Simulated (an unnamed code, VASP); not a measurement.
**BaF2 (Frankdicksonite) in two plane-wave programs**

Aim: how closely do two programs agree when they are given the same cell, functional and k mesh?

Method: plane waves, with VASP 6.6.1 beside it; single point at PBE, in the unnamed code.

### 1. The structure

It takes space group Fm-3m (No. 225, cubic). The conventional cell has a = 6.200 Å, b = 6.200 Å, c = 6.200 Å, α = 90.00°, β = 90.00°, γ = 90.00°. Ba has 8 F at 2.68 Å nearest. Nearest to F lie 4 Ba at 2.68 Å. Farther neighbours and most contacts between anions are not listed.

### 2. The unnamed code: single point, PBE

The unnamed code runs on its default PAW (the set named soft_2) files.

A single point gives forces, pressure and levels at one fixed geometry, so differences don't come from the geometry; what else differs is listed under the comparison.

Contents of input.yaml:

```yaml
crystal:
  lattice:
    - [0.0, 3.10005, 3.10005]
    - [3.10005, 0.0, 3.10005]
    - [3.10005, 3.10005, 0.0]
  atoms:
    - { symbol: Ba, position: [0.0, 0.0, 0.0] }
    - { symbol: F, position: [0.75, 0.75, 0.75] }
    - { symbol: F, position: [0.25, 0.25, 0.25] }
hamiltonian:
  xc: pbe
  pseudopotentials: { kind: paw }
kpoints:
  mp_grid: { grid: [5, 5, 5] }
scf:
  occupations: { method: gaussian, width: 0.01 }
  n_extra_bands: 4
output:
  forces: true
  stress: true
  eigenvalues: true
```

Launch:

```console
$ dft run input.yaml --threads 2 --pin off --max-ram 4608MiB --backend cpu --events-out ev --progress --plain --runs-dir out
```

Numbers of over 12 decimals in the logs are rounded to 6 here.

The program printed:

```text
scf.n_extra_bands = 4 over 12 filled bands (N_el = 24.0): the run solves 16 bands
Engine: dft, x86_64-unknown-linux-gnu
Pseudopotentials: kind: paw
Pseudopotential: Ba, paw, valence charge 10, recommended cutoff 420 eV (normal), Ba.paw
Pseudopotential: F, paw, valence charge 7, recommended cutoff 420 eV (normal), F.paw
Functional definition: PBE
  parameter kappa = 0.804
  parameter beta = 0.066725
  exchange = pbe_x(kappa = kappa, mu = beta*pi^2/3)
  correlation = pbe_c(beta = beta)
Crystal: 3 atoms, lattice volume = 59.585 Å³
Basis set: ecut = 420 eV, 1211 PW (Γ), exchange–correlation on 60×60×60 points (8 copies of the dense FFT grid, shifted against one another)
Bands: 16, of which v1, the nominal top of the filled ones, is band 12 counted from 1 (11 counted from 0)
Symmetry: 48 space group operations
Space group: Fm-3m (ITA 225), of the structure as read, at distance tolerance 3.9e-5 Å
k-points: 10 of 125
Non-local potential: Ba, projectors of the file, l = 0: 3, l = 1: 2, l = 2: 2, l = 3: 2
Non-local potential: F, projectors of the file, l = 0: 2, l = 1: 2, l = 2: 1
PAW form: soft (Blöchl's): semilocal exchange-correlation on the pseudo side does not see the compensation charge
PAW one-centre angular grid: Ba, 194 points (default); XC on 64 Gauss nodes
PAW one-centre angular grid: F, 110 points (default); XC on 64 Gauss nodes
Initial density: superposition of atomic densities (neutral atoms: chi_scale 0, normalization atom), corrected by the library's trained network
Initial wavefunctions: pseudopotential atomic-orbital guess
Functional: x = pbe(κ = 0.804, μ = 0.219515), c = pbe(β = 0.066725)
SCF iter   1: F=—  HF=-7572.403746 eV  |F-HF|=—  |Δ(HF+E_count)|=         —  Δρ=6.55e-4  dr2=2.13e-4  ethr=1.77e-3  ⟨swp⟩=8.4  Hψ=1148  notcnv=0
preconditioner: auto → none  [insulator: Δε(μ)=6.827 eV  Ē_g=16.742 eV  σ=0.010 eV  W_gap=1.00  n_scr=14 (ndim 8)  ℏωp=23.6 eV  f_vac=0.138  D(μ)=0.00/eV (n_scr^D=0)  ε∞_Penn≈3.0]
SCF iter   2: F=—  HF=-7572.404235 eV  |F-HF|=—  |Δ(HF+E_count)|=   4.89e-4  Δρ=9.80e-4  dr2=3.89e-4  ethr=8.86e-7  ⟨swp⟩=2.5  Hψ=407  notcnv=0
SCF iter   3: F=—  HF=-7572.404186 eV  |F-HF|=—  |Δ(HF+E_count)|=   4.93e-5  Δρ=2.72e-4  dr2=3.10e-5  ethr=8.86e-7  ⟨swp⟩=2.0  Hψ=253  notcnv=0
SCF iter   4: F=—  HF=-7572.404356 eV  |F-HF|=—  |Δ(HF+E_count)|=   1.70e-4  Δρ=1.67e-4  dr2=1.45e-5  ethr=1.29e-7  ⟨swp⟩=2.3  Hψ=312  notcnv=0
SCF iter   5: F=—  HF=-7572.404353 eV  |F-HF|=—  |Δ(HF+E_count)|=   2.51e-6  Δρ=7.36e-5  dr2=2.61e-6  ethr=6.04e-8  ⟨swp⟩=2.5  Hψ=216  notcnv=0
SCF iter   6: F=—  HF=-7572.404353 eV  |F-HF|=—  |Δ(HF+E_count)|=   5.22e-7  Δρ=2.95e-5  dr2=4.50e-7  ethr=1.09e-8  ⟨swp⟩=2.6  Hψ=213  notcnv=0
SCF iter   7: F=-7572.404352 eV  HF=-7572.404352 eV  |F-HF|=2.84e-8  |Δ(HF+E_count)|=   1.14e-7  Δρ=7.84e-6  dr2=3.19e-8  ethr=4.17e-10  ⟨swp⟩=3.0  Hψ=653  notcnv=0
SCF 1 converged in 7 iterations: F = -7572.404352 eV  dr2 = 3.19e-8
  greatest PAW one-centre occupation: 0.955 electrons in one spin orbital (limit 2), on the Ba atom at site 0 (counted from 0), in its partial waves of l = 0
SCF converged after 7 iterations
Free energy (F): -7572.404352 eV
Harris-Foulkes:  -7572.404352 eV  (|F-HF|=2.84e-8)
Internal energy: -7572.404352 eV  (E = F + TS)
E sigma→0 (E₀):  -7572.404352 eV
Fermi energy:    6.542429 eV
--- Per-component energies (eV) ---
  E_band       = -101.601489
  E_kinetic    = 583.814104
  E_local      = -1550.071666  (includes V_loc(G=0)·N_el)
  E_nonlocal   = 203.535482
  E_hartree    = 585.981182
  E_xc         = -330.125243
  E_vxc        = -343.236556  (∫ρ·V_xc dr)
  E_paw        = -5626.601338  (= ΣΔE_a)
  E_vpaw       = -167.602135  (= ΣTr[D̂ρ^β])
  E_aug_tail   = 0.004137  (compensation charges beyond the density's cutoff)
  E_ewald      = -1438.941011
  E_smearing   = -0.000000  (= −TS)
  E_closure    = 0.000000  (closes the sum)
  Σ components = -7572.404352   (vs F -7572.404352, Δ=0.00e0)
--- Forces (eV/Å), atoms counted from 1 ---
  atom   1  Ba    -0.00000000     0.00000000    -0.00000000
  atom   2  F     -0.00000000    -0.00000000    -0.00000000
  atom   3  F      0.00000000    -0.00000000     0.00000000
  max |Σ_I F_I| component: 9.25e-18 eV/Å
--- Stress (GPa, compression-positive) ---
        1.270865      -0.000000       0.000000
        0.000000       1.270865      -0.000000
        0.000000      -0.000000       1.270865
  P = ⅓ Tr σ = 1.2709 GPa (12.709 kbar)
--- Band table (eV; the first three rows and the last of 10) ---
  k-point 0: bands = [... 8 lower, 1.6532, 3.0331, 3.0331, 3.0331, 9.9594, 12.3997, 12.3997, 14.5874]
  k-point 1: bands = [... 8 lower, 2.0323, 2.8024, 2.9904, 2.9904, 10.7715, 12.3671, 12.3671, 14.1257]
  k-point 2: bands = [... 8 lower, 2.5117, 2.6627, 2.9536, 2.9536, 11.9631, 12.3775, 12.3775, 13.1037]
  k-point 9: bands = [... 8 lower, 2.5287, 2.8291, 2.8345, 3.0182, 10.8181, 12.9134, 12.9176, 13.3138]
```

Wall time 0.42 s (2 threads of Intel Xeon Platinum 8488C (Sapphire Rapids), shared host); peak memory 0.36 GiB; 0.7 s of CPU time.

The run ends at a pressure of 1.27 GPa.

### 3. VASP: single point, PBE

The same cell, functional, mesh and smearing now go to VASP, with its own data sets and cutoff.

Lines of VASP's logs that name or quote its potential files are left out.

Contents of INCAR:

```
SYSTEM = BaF2
PREC = Accurate
ENCUT = 520
EDIFF = 1E-07
NELM = 100
ISMEAR = 0
SIGMA = 0.01
LREAL = .FALSE.
ALGO = Normal
GGA = PE
NBANDS = 18
LORBIT = 11
LWAVE = .FALSE.
LCHARG = .FALSE.
KPAR = 2
```

Contents of POSCAR:

```
BaF2
1.0
    0.0000000000      3.1000500000      3.1000500000
    3.1000500000      0.0000000000      3.1000500000
    3.1000500000      3.1000500000      0.0000000000
Ba F
1 2
Direct
    0.0000000000      0.0000000000      0.0000000000
    0.7500000000      0.7500000000      0.7500000000
    0.2500000000      0.2500000000      0.2500000000
```

Contents of KPOINTS:

```
Automatic mesh
0
Gamma
5 5 5
0 0 0
```

PAW data sets: Ba_sv and F (PBE family, release 64).

Launch:

```console
$ mpirun -np 2 vasp_std
```

The program printed:

```text
[banner, memory and clock lines left out]
running    2 mpi-ranks, on    1 nodes
 distrk:  each k-point on    1 cores,    2 groups
 distr:  one band on    1 cores,    1 groups

 POSCAR found type information on POSCAR BaF
 POSCAR found :  2 types and       3 ions
 LDA part: xc-table for (Slater+PW92), standard interpolation
 POSCAR, INCAR and KPOINTS ok, starting setup
 FFT: planning ... GRIDC
 FFT: planning ... GRID_SOFT
 FFT: planning ... GRID
 WAVECAR not read
 entering main loop
       N       E                     dE             d eps       ncg     rms          rms(c)
DAV:   1     0.147576583459E+03    0.14758E+03   -0.13282E+04   360   0.125E+03
DAV:   2    -0.114609903181E+02   -0.15904E+03   -0.15540E+03   460   0.270E+02
DAV:   3    -0.187478478483E+02   -0.72869E+01   -0.72641E+01   412   0.598E+01
DAV:   4    -0.188732226136E+02   -0.12537E+00   -0.12526E+00   468   0.775E+00
DAV:   5    -0.188774343036E+02   -0.42117E-02   -0.42113E-02   448   0.103E+00    0.857E+00
DAV:   6    -0.170843559327E+02    0.17931E+01   -0.80747E+00   374   0.225E+01    0.423E+00
DAV:   7    -0.170811545013E+02    0.32014E-02   -0.31360E-01   392   0.443E+00    0.219E+00
DAV:   8    -0.170990974359E+02   -0.17943E-01   -0.63831E-02   400   0.274E+00    0.300E-01
DAV:   9    -0.171056853087E+02   -0.65879E-02   -0.12525E-02   414   0.789E-01    0.136E-01
DAV:  10    -0.171086803256E+02   -0.29950E-02   -0.35854E-03   388   0.409E-01    0.480E-02
DAV:  11    -0.171086730862E+02    0.72394E-05   -0.39251E-04   462   0.151E-01    0.269E-02
DAV:  12    -0.171086829849E+02   -0.98987E-05   -0.93278E-05   380   0.679E-02    0.245E-03
DAV:  13    -0.171086834310E+02   -0.44606E-06   -0.14392E-06   454   0.968E-03    0.198E-03
DAV:  14    -0.171086839057E+02   -0.47471E-06   -0.17637E-07   334   0.334E-03    0.106E-03
DAV:  15    -0.171086839566E+02   -0.50864E-07   -0.16558E-07   322   0.287E-03
   1 F= -.17108684E+02 E0= -.17108684E+02  d E =-.501024E-28
```

From OUTCAR (step 3):

```text
ion  position               nearest neighbor table
   1  0.000  0.000  0.000-   2 2.68   2 2.68   2 2.68   3 2.68   3 2.68   3 2.68   2 2.68   3 2.68

  LATTYP: Found a face centered cubic cell.
 ALAT       =     6.2001000000

 Subroutine GETGRP returns: Found 48 space group operations
 (whereof 48 operations were pure point group operations)

The static configuration has the point symmetry O_h .

 Found     10 irreducible k-points:

   k-points           NKPTS =     10   k-points in BZ     NKDIM =     10   number of bands    NBANDS=     18

   dimension x,y,z NGX =    36 NGY =   36 NGZ =   36
   dimension x,y,z NGXF=    72 NGYF=   72 NGZF=   72

   ENCUT  =  520.0 eV  38.22 Ry    6.18 a.u.   8.15  8.15  8.15*2*pi/ulx,y,z

   NELECT =      24.0000    total number of electrons

 k-points in reciprocal lattice and weights: Automatic mesh
   0.00000000  0.00000000  0.00000000       0.008
   0.20000000  0.00000000  0.00000000       0.064
   0.40000000  0.00000000  0.00000000       0.064
   0.20000000  0.20000000  0.00000000       0.048
   0.40000000  0.20000000  0.00000000       0.192
  -0.40000000  0.20000000  0.00000000       0.192
  -0.20000000  0.20000000  0.00000000       0.096
   0.40000000  0.40000000  0.00000000       0.048
  -0.40000000  0.40000000  0.00000000       0.096
  -0.40000000  0.40000000  0.20000000       0.192

 average (electrostatic) potential at core
       1 -37.0143       2 -77.5433       3 -77.5433

 E-fermi :  -1.9940

 k-point     1 :       0.0000    0.0000    0.0000
  band No.  band energies     occupation
    ...
      8      -3.5655      2.00000
      9      -3.5655      2.00000
     10      -2.1479      2.00000
     11      -2.1479      2.00000
     12      -2.1479      2.00000
     13       4.6912      0.00000
     14       7.1079      0.00000
     15       7.1079      0.00000
     16       9.3151      0.00000
     17       9.3151      0.00000
    ...

 k-point     2 :       0.2000    0.0000    0.0000
  band No.  band energies     occupation
    ...
      8      -3.4116      2.00000
      9      -3.1778      2.00000
     10      -2.3914      2.00000
     11      -2.1964      2.00000
     12      -2.1964      2.00000
     13       5.5078      0.00000
     14       7.0908      0.00000
     15       7.0908      0.00000
     16       8.8904      0.00000
     17       9.3538      0.00000
    ...

 k-point     3 :       0.4000    0.0000    0.0000
  band No.  band energies     occupation
    ...
      8      -3.1919      2.00000
      9      -2.6974      2.00000
     10      -2.5311      2.00000
     11      -2.2377      2.00000
     12      -2.2377      2.00000
     13       6.7344      0.00000
     14       7.0977      0.00000
     15       7.0977      0.00000
     16       8.0460      0.00000
     17       9.4743      0.00000
    ...

  Total        0.8755083      0.8755083      0.8755083      0.0000000      0.0000000     -0.0000000
  in kB       23.5415346     23.5415346     23.5415346      0.0000000      0.0000000     -0.0000000
  external PRESSURE =      23.5415346 kB  Pullay stress =       0.0000000 kB

  energy-cutoff  :      520.00
  volume of cell :       59.58
      direct lattice vectors                 reciprocal lattice vectors
     0.000000000  3.100050000  3.100050000    -0.161287721  0.161287721  0.161287721
     3.100050000  0.000000000  3.100050000     0.161287721 -0.161287721  0.161287721
     3.100050000  3.100050000  0.000000000     0.161287721  0.161287721 -0.161287721

 POSITION                                       TOTAL-FORCE (eV/Angst)
 -----------------------------------------------------------------------------------
      0.00000      0.00000      0.00000         0.000000      0.000000     -0.000000
      4.65008      4.65008      4.65008         0.000000      0.000000      0.000000
      1.55002      1.55002      1.55002        -0.000000     -0.000000     -0.000000
 -----------------------------------------------------------------------------------
    total drift:                                0.000000      0.000000      0.000000

  FREE ENERGIE OF THE ION-ELECTRON SYSTEM (eV)
  ---------------------------------------------------
  free  energy   TOTEN  =       -17.1086839566 eV

  energy  without entropy=      -17.1086839566  energy(sigma->0) =      -17.10868396

 total charge
# of ion       s       p       d       tot
------------------------------------------
    1        1.999   5.651   0.231   7.881
    2        1.735   4.362   0.000   6.097
    3        1.735   4.362   0.000   6.097
--------------------------------------------------
tot          5.468  14.374   0.231  20.074

[... 3 further parts left out ...]
```

Harder data sets than Ba_sv exist (the GW ones), and pressures, volumes and forces can shift noticeably with them.

### 4. Comparison

Known differences besides the potentials themselves: the cutoff is 420 eV in the unnamed code and 520 eV in VASP; VASP leaves aspherical gradient terms in its spheres out (LASPH is not set), the unnamed code keeps them. Total energies have different zeros and are not compared.

Both answers:

```tsv
quantity	unnamed code	VASP	difference
pressure (GPa)	1.27	2.35	-1.08
pressure without the unnamed code's Pulay correction (GPa)	0.88	2.35	-1.47
gap on the k mesh (eV)	6.834	6.761	+0.073
```

A gap on the mesh is an upper bound, since the band edges may lie between its points. The unnamed code's pressure holds a Pulay correction of 0.39 GPa; VASP's holds none.

### 5. Further runs

Further runs change the set-up of one program: the unnamed code's method, potentials or start, or VASP's data sets, cutoff or form of LDA. The table gives the unnamed code less VASP for each quantity, since a change that brings one quantity closer may part another.

```tsv
run	pressure (GPa)	gap on the k mesh (eV)
as above	-1.1	0.073
The unnamed code's larger PAW set (cutoff 1300 eV)	-1.1	0.068
norm-conserving potentials (cutoff 1320 eV)	-1.1	0.062
```

Wall times of the further runs, in the table's order: the unnamed code 1.5 s and the unnamed code 1.8 s, on 2 threads of Intel Xeon Platinum 8488C (Sapphire Rapids), shared host.

### 6. What came out

```
difference in pressure (single point, PBE)          : -1.1 GPa
difference in gap on the k mesh (single point, PBE) : 0.073 eV
```

The difference in pressure is -1.1 GPa (single point, PBE), beyond the 1 GPa picked in this series as the mark of a large difference. For single point, PBE, no further run moves any of the tabulated differences by more than a quarter of its size. Such differences can come from data sets, numerical settings and the points named under the comparisons, not from the functional's error against experiment.

[Lines on the potential files, build, host, timing and source positions are cut from VASP's logs without a mark.]

[Logs are printed without paths, hosts, clocks, repeated set-up lines and the standing remarks that a program may print on its own settings, such as how far it seeks lower states.]

[Hosts, paths, dates, database ids (printed as entryN), source tags and the programs' standing remarks are cut or masked in the printed files.]
